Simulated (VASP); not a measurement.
Set up this calculation in VASP 6.6.1, as the native input.

* Task: single point
* Functional: PBE
* Potentials or basis: VASP PAW PBE potentials, release 64 (Mg, Sb, Sr_sv)
* Cutoff: 520 eV
* k mesh: 2 × 2 × 2
* Occupations: fermi-dirac, width 0.1 eV
* Spin: no spin polarisation
* Dipole correction: no
* Further INCAR settings: LREAL = Auto; ALGO = Fast; EDIFF = 1e-07; NBANDS = 62

The structure of Sr4Mg7Sb8 (a cell with a defect) lies in POSCAR:

```
Sr4Mg7Sb8
1.0
    9.3223553800      0.0000008000      0.0000000000
   -4.6611780000      8.0733964000      0.0000000000
    0.0000000000      0.0000000000      7.7653230000
Mg Sb Sr
7 8 4
Direct
    0.1696778634      0.3350499257      0.6287654744
    0.3272698194      0.1561911091      0.3770707284
   -0.1572301525      0.6716599628      0.3772211407
    0.3271837216      0.6717183784      0.3772847569
    0.6638346083      0.3351219654      0.6287752615
    0.8324205466      0.1664008885      0.3731042482
    0.6637893604      0.8291758682      0.6288137660
    0.1677427310      0.3342044329      0.2549295116
    0.3282298686      0.1580301120      0.7427661412
    0.1656900373      0.8331622200      0.2460508082
    0.3282726633      0.6705814343      0.7429157808
    0.6648262176      0.3341685871      0.2549324735
    0.8323993740      0.1664138942      0.7452730556
    0.6647404215      0.8310312210      0.2549854011
    0.8408495198      0.6706948425      0.7428707087
    0.0001463720     -0.0012617986     -0.0007906947
    0.0001720267      0.5019741134     -0.0008758168
    0.4969157424     -0.0013189489     -0.0007801350
    0.4991365989      0.4997959224     -0.0001285201
```

One way to write it, as run:

INCAR

```
ALGO     = Fast           # electronic algorithm
EDIFF    = 1E-7           # SCF threshold, eV
ENCUT    = 520            # plane-wave cutoff, eV
GGA      = PE             # functional
ISIF     = 2              # what is computed and relaxed
ISMEAR   = -1             # smearing method
LASPH    = True           # aspherical terms in the spheres
LCHARG   = True           # write CHGCAR
LELF     = True           # ELF
LREAL    = Auto         
LVHAR    = True         
LWAVE    = False          # write WAVECAR
NBANDS   = 62             # bands
NELM     = 100            # most SCF steps
PREC     = Accurate       # precision mode
SIGMA    = 0.1            # smearing width, eV
```

KPOINTS

```
k-points
0
Gamma
  2 2 2
```

Potentials or basis: VASP PAW PBE potentials, release 64 (Mg, Sb, Sr_sv).

The run is started by

```bash
$ cat potpaw_PBE.64/Mg/POTCAR potpaw_PBE.64/Sb/POTCAR potpaw_PBE.64/Sr_sv/POTCAR > POTCAR
$ mpirun -np 1 vasp_std > vasp.out
```

Results of the run:

| Quantity | Value |
| --- | --- |
| Pressure | 1.7 GPa |
| Largest force | 0.019 eV/Å |
| Band gap on the k mesh | none (metal or under the smearing width) |

Caveat: the k mesh is coarse (spacing up to 0.40 Å⁻¹), so the values aren't converged.

Wall time 11 min on 1 thread of AMD EPYC 9R45 (Zen 5), with other jobs on the host, peak memory 0.64 GiB.
